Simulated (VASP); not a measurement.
MgAl2C2, 5 atoms in the cell. It takes space group P-3m1 (No. 164, trigonal). Conventional cell: a = 3.377 Å, b = 3.377 Å, c = 5.817 Å, α = 90.00°, β = 90.00°, γ = 120.00°. Al (site symmetry 3m) has 4 C at 2.06 to 2.08 Å as nearest neighbours. Around Mg (site symmetry -3m) lie 6 C at 2.49 Å. Around C (site symmetry 3m) lie 4 Al at 2.06 to 2.08 Å. 

```yaml
Program: VASP 6.6.1
Task: relaxation of cell and atoms
Functional: PBEsol
Dispersion: D3
Potentials_or_basis: VASP PAW PBE potentials, release 64 (Al, Mg, C)
Cutoff: 600 eV
k_mesh: 7 × 7 × 4
Occupations: fermi-dirac, width 0.05 eV
Spin: no spin polarisation
Further_INCAR_settings: ALGO = Normal; EDIFF = 1e-06; IBRION = 2; EDIFFG = -0.005; NSW = 60; ISIF = 3
```

Potentials or basis: VASP PAW PBE potentials, release 64 (Al, Mg, C).

Launch:

```sh
$ cat potpaw_PBE.64/Al/POTCAR potpaw_PBE.64/Mg/POTCAR potpaw_PBE.64/C/POTCAR > POTCAR
$ mpirun -np 1 vasp_std > vasp.out
```

Hardware: 1 thread of Intel(R) Xeon(R) Platinum 8488C (Sapphire Rapids) (shared host).

Problem. How long does it take, and how much memory?

Solution. It took 88 s on 1 thread of Intel(R) Xeon(R) Platinum 8488C (Sapphire Rapids) (shared host), peak memory 0.22 GiB. Counts: scf iterations 54, k points 28, ion steps 10.
